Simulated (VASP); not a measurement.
Here is a VASP 6.6.1 calculation.

File INCAR:

```
SYSTEM = LuAs
  ALGO = Normal
  EDIFF = 1E-7
  EDIFFG = -0.02
  ENCUT = 600
  GGA = PE
  IBRION = 2
  ISIF = 3
  ISMEAR = -1
  LASPH = .True.
  LCHARG = .False.
  LREAL = .False.
  LWAVE = .False.
  NELM = 100
  NSW = 40
  PREC = Accurate
  SIGMA = 0.05
```

KPOINTS

```
k-points
0
Gamma
  8 8 8
  0 0 0
```

The input POSCAR:

```
LuAs
1.0
    0.0000000000      2.8381907470      2.8381907470
    2.8381907470      0.0000000000      2.8381907470
    2.8381907470      2.8381907470      0.0000000000
Lu As
1 1
Direct
    0.5000000000      0.5000000000      0.5000000000
    0.0000000000      0.0000000000      0.0000000000
```

Potentials or basis: VASP PAW PBE potentials, release 64 (Lu_3, As), 4f in core.

Run with:

```console
$ cat potpaw_PBE.64/Lu_3/POTCAR potpaw_PBE.64/As/POTCAR > POTCAR
$ mpirun -np 1 vasp_std > vasp.out
```

(1) Predict the space group after relaxing (to 0.05 Å).

(2) Estimate the relaxed cell.

Answers

(1) Fm-3m (No. 225).

(2) a = 4.031 Å, b = 4.031 Å, c = 4.031 Å, α = 60.00°, β = 60.00°, γ = 60.00°.

Timing: the PBE cell relaxation behind this (2 atoms in its input) needed 25 s on one MPI rank of Intel Xeon Platinum 8559C (Emerald Rapids). The host was shared with other jobs.
